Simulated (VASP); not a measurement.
# P2W (C2/m) in VASP: single point with r2SCAN

Aim: the single point of P2W with r2SCAN.

Program: VASP 6.6.1. These are calculated values, not measurements. Logs are shortened: lines on timing, memory, paths and dates and some standing lists are left out, and cuts for length are marked.

## (1) The cell of the first run

The structure is monoclinic, space group C2/m (No. 12). The conventional cell has a = 8.505 Å, b = 3.170 Å, c = 7.471 Å, α = 90.00°, β = 119.37°, γ = 90.00°. P (site symmetry m) has 3 P at 2.19 to 2.64 Å and 3 W at 2.46 to 2.48 Å within 2.9 Å. Within 3.3 Å of P (site symmetry m) lie 5 W at 2.50 to 2.64 Å and 7 P at 2.76 to 3.20 Å. W (site symmetry m) has 8 P at 2.46 to 2.64 Å and 3 W at 2.94 to 3.17 Å within 3.2 Å.

## (2) Single point, r2SCAN

The input, POSCAR:

```
P2W
1.0
    0.0000000000      3.1699870000      0.0000000000
    4.2526650000     -1.5849930000      0.0000000000
   -0.5890290000      1.5849930000     -6.5106700000
P W
4 2
Direct
    0.1380000000      0.2519000000      0.9759000000
    0.8620000000      0.7481000000      0.0241000000
    0.5988000000      0.8008000000      0.6032000000
    0.4012000000      0.1992000000      0.3968000000
    0.8418000000      0.3901000000      0.7065000000
    0.1582000000      0.6099000000      0.2935000000
```

The input, INCAR.step1:

```
PREC = Accurate
ENCUT = 520
ISMEAR = -5
SIGMA = 0.1
LREAL = F
LASPH = T
NELM = 100
NBANDS = 33
GGA = PE
ALGO = Normal
EDIFF = 1E-4
LWAVE = T
LCHARG = F
```

The input, INCAR.step2:

```
PREC = Accurate
ENCUT = 520
EDIFF = 1E-7
ISMEAR = -5
SIGMA = 0.1
LREAL = F
LASPH = T
NELM = 100
ALGO = Normal
ISIF = 2
LWAVE = F
LCHARG = F
METAGGA = R2SCAN
LMIXTAU = T
NBANDS = 33
ISTART = 1
```

The input, KPOINTS:

```
Automatic mesh
0
Gamma
  6 6 6
```

Potentials or basis: VASP PAW PBE potentials, release 64 (P, W_sv).

On the command line:

```sh
$ cat potpaw_PBE.64/P/POTCAR potpaw_PBE.64/W_sv/POTCAR > POTCAR
$ cp INCAR.step1 INCAR
$ mpirun -np 1 vasp_std > vasp.out
$ cp INCAR.step2 INCAR
$ mpirun -np 1 vasp_std > vasp.out
```

OUTCAR:

```text
PREC = Accurate
   ENCUT = 520
   EDIFF = 1E-7
   ISMEAR = -5
   LREAL = F
   LASPH = T
   NELM = 100
   ISIF = 2
   METAGGA = R2SCAN
   ISTART = 1

 ion  position               nearest neighbor table
   1  0.138  0.252  0.976-   2 2.19   6 2.46   5 2.48   5 2.48   2 2.64   2 2.64
   2  0.862  0.748  0.024-   1 2.19   5 2.46   6 2.48   6 2.48   1 2.64   1 2.64
   3  0.599  0.801  0.603-   5 2.50   5 2.50   5 2.54   6 2.64   6 2.64   4 2.76   4 2.76   4 2.78

   4  0.401  0.199  0.397-   6 2.50   6 2.50   6 2.54   5 2.64   5 2.64   3 2.76   3 2.76   3 2.78

   5  0.842  0.390  0.706-   2 2.46   1 2.48   1 2.48   3 2.50   3 2.50   3 2.54   4 2.64   4 2.64
                             6 2.94
   6  0.158  0.610  0.294-   1 2.46   2 2.48   2 2.48   4 2.50   4 2.50   4 2.54   3 2.64   3 2.64
                             5 2.94

  LATTYP: Found a base centered monoclinic cell.
 ALAT       =     8.5053300000
 B/A-ratio  =     0.3727059385
 C/A-ratio  =     0.8783526949
 COS(beta)  =    -0.4904019757

  Lattice vectors:

 A1 = (  -4.2526650000,  -1.5849940000,   0.0000000000)
 A2 = (  -4.2526650000,   1.5849930000,   0.0000000000)
 A3 = (   3.6636360000,  -0.0000000000,  -6.5106700000)

Analysis of symmetry for initial positions (statically):
=====================================================================
 Subroutine PRICEL returns:
 Original cell was already a primitive cell.

 Routine SETGRP: Setting up the symmetry group for a
 base centered monoclinic supercell.

 Subroutine GETGRP returns: Found  4 space group operations
 (whereof  4 operations were pure point group operations)
 out of a pool of  4 trial point group operations.

The static configuration has the point symmetry C_2h.

Analysis of symmetry for dynamics (positions and initial velocities):
=====================================================================
 Subroutine PRICEL returns:
 Original cell was already a primitive cell.

 Routine SETGRP: Setting up the symmetry group for a
 base centered monoclinic supercell.

 Subroutine GETGRP returns: Found  4 space group operations
 (whereof  4 operations were pure point group operations)
 out of a pool of  4 trial point group operations.
[... 107 lines left out ...]
   LSORBIT =      F    spin-orbit coupling
   LASPH  =      T    aspherical Exc in radial PAW
   ENCUT  =  520.0 eV  38.22 Ry    6.18 a.u.   5.89  8.44 12.51*2*pi/ulx,y,z
   NELM   =    100;   NELMIN=  2; NELMDL=  0     # of ELM steps
   EDIFF  = 0.1E-06   stopping-criterion for ELM
   LREAL  =      F    real-space projection
   EDIFFG = 0.1E-05   stopping-criterion for IOM
   NSW    =      0    number of steps for IOM
   IBRION =     -1    ionic relax: 0-MD 1-quasi-New 2-CG
   NFREE  =      0    steps in history (QN), initial steepest desc. (CG)
   ISIF   =      2    stress and relaxation
   ISYM   =      2    0-nonsym 1-usesym 2-fastsym
   POTIM  = 0.5000    time-step for ionic-motion
   TEBEG  =    0.0;   TEEND  =   0.0 temperature during run
   PSTRESS=    0.0 pullay stress
   NELECT =      48.0000    total number of electrons
   NUPDOWN=      -1.0000    fix difference up-down
   EMIN   =  10.00;   EMAX   =-10.00  energy-range for DOS
   EFERMI =   0.00;   METHOD = LEGACY
   ISMEAR =    -5;   SIGMA  =   0.10  broadening in eV -4-tet -1-fermi 0-gaus
   EFERMI_NEDOS =   21; number of points for ismear=-14 and -15
   IALGO  =     38    algorithm
   IMIX   =      4    mixing-type and parameters
     AMIX     =   0.40;   BMIX     =  1.00
     AMIX_MAG =   1.60;   BMIX_MAG =  1.00
  volume/ion in A,a.u.               =      14.63        98.72
  Fermi-wavevector in a.u.,A,eV,Ry     =   1.338774  2.529915 24.385922  1.792315
  Thomas-Fermi vector in A             =   2.467218
   LORBIT       =      0    0 simple, 1 ext, 2 COOP (PROOUT), +10 PAW based schemes
   METAGGA = R2SCAN    functional components
   LHFCALC =     F    Hartree Fock is set to
   AEXX    =    0.0000 exact exchange contribution
   IVDW    =     0    specifies the selected vdW correction
   LEPSILON=     F    determine dielectric tensor
   LRPA    =     F    only Hartree local field effects (RPA)
 non-spin polarized calculation
 Fermi weights with tetrahedron method with Bloechl corrections
  energy-cutoff  :      520.00
  volume of cell :       87.77
 maximum number of plane-waves:      2382
   NGX = 11   NGY = 17   NGZ = 25

 number of electron      47.9999996 magnetization

 Free energy of the ion-electron system (eV)
  ---------------------------------------------------
  ext. energy  EPLUGINS =         0.00000000
  ---------------------------------------------------
  free energy    TOTEN  =      -140.86172710 eV

  energy without entropy =     -140.86172710  energy(sigma->0) =     -140.86172710

 E-fermi :  10.7376     XC(G=0): -13.0272

 val. band max:       10.8050255582   @ k =   0.3333   0.0000   0.0000
 cond. band min:      10.6383797321   @ k =  -0.1667  -0.0000   0.1667
 fundamental gap:     -0.1666458261
 Fermi energy:        10.7376337791

 k-point     1 :       0.0000    0.0000    0.0000
  band No.  band energies     occupation
      1     -65.4441      2.00000
      2     -65.4292      2.00000
      3     -29.2770      2.00000
      4     -29.0453      2.00000
      5     -29.0351      2.00000
      6     -29.0185      2.00000
[... 853 lines left out ...]
     32      15.5314      0.00000
     33      15.9364      0.00000

 [... further k-points ...]

------------------------ aborting loop because EDIFF is reached ----------------------------------------

  FORCE on cell =-STRESS in cart. coord.  units (eV):
  Direction    XX          YY          ZZ          XY          YZ          ZX
  --------------------------------------------------------------------------------------
  -------------------------------------------------------------------------------------
  Total       -0.6222440      1.0090312      0.6346565     -0.0000001      0.0000000     -0.2744743
  in kB      -11.3586556     18.4192024     11.5852379     -0.0000017      0.0000002     -5.0103484
  external PRESSURE =       6.2152616 kB  Pullay stress =       0.0000000 kB

 VOLUME and BASIS-vectors are now :
 -----------------------------------------------------------------------------
  energy-cutoff  :      520.00
  volume of cell :       87.77
      direct lattice vectors                 reciprocal lattice vectors
     0.000000000  3.169987000  0.000000000     0.117573296  0.315458707  0.066159974
     4.252665000 -1.584993000  0.000000000     0.235146667  0.000000000 -0.021274033
    -0.589029000  1.584993000 -6.510670000     0.000000000  0.000000000 -0.153594023

 POSITION                                       TOTAL-FORCE (eV/Angst)
 -----------------------------------------------------------------------------------
      0.49641      1.58499     -6.35376        -0.083505     -0.000000      0.053658
      3.16722      1.58499     -0.15691         0.083505      0.000000     -0.053658
      3.05023      1.58499     -3.92724        -0.120227     -0.000000      0.189784
      0.61340      1.58499     -2.58343         0.120227      0.000000     -0.189784
      1.24282      3.16999     -4.59979         0.067312     -0.000000     -0.142124
      2.42082      0.00000     -1.91088        -0.067312      0.000000      0.142124
 -----------------------------------------------------------------------------------
    total drift:                                0.000000      0.000000     -0.000000

  FREE ENERGIE OF THE ION-ELECTRON SYSTEM (eV)
  ---------------------------------------------------
  free  energy   TOTEN  =      -140.8617270976 eV

  energy  without entropy=     -140.8617270976  energy(sigma->0) =     -140.86172710
```

Run time: 29 min. Hardware: 1 thread of AMD EPYC 7R13, shared host; peak memory 0.28 GiB.

What came out:

| Quantity | Value |
| --- | --- |
| Free energy | -140.8617 eV |
| Pressure | 0.6 GPa |
| Largest force | 0.225 eV/Å |
| Band gap on the k mesh | zero (band 24 reaches 11.12 eV, above the bottom of band 25 at 10.43 eV) |

Forces in eV/Å, atoms in the order of the input:
```
P   -0.084  0.000  0.054
P    0.084  0.000 -0.054
P   -0.120  0.000  0.190
P    0.120  0.000 -0.190
W    0.067  0.000 -0.142
W   -0.067  0.000  0.142
```

Stress tensor (GPa, compression positive):
```
-1.14  0.00 -0.50
 0.00  1.84  0.00
-0.50  0.00  1.16
```

Caveat: the PAW data sets were made with another functional, which shifts forces and pressure a little; spin-orbit coupling is left out, which moves the levels of the heavy elements; tetrahedron occupations give inexact forces and stress in metals.
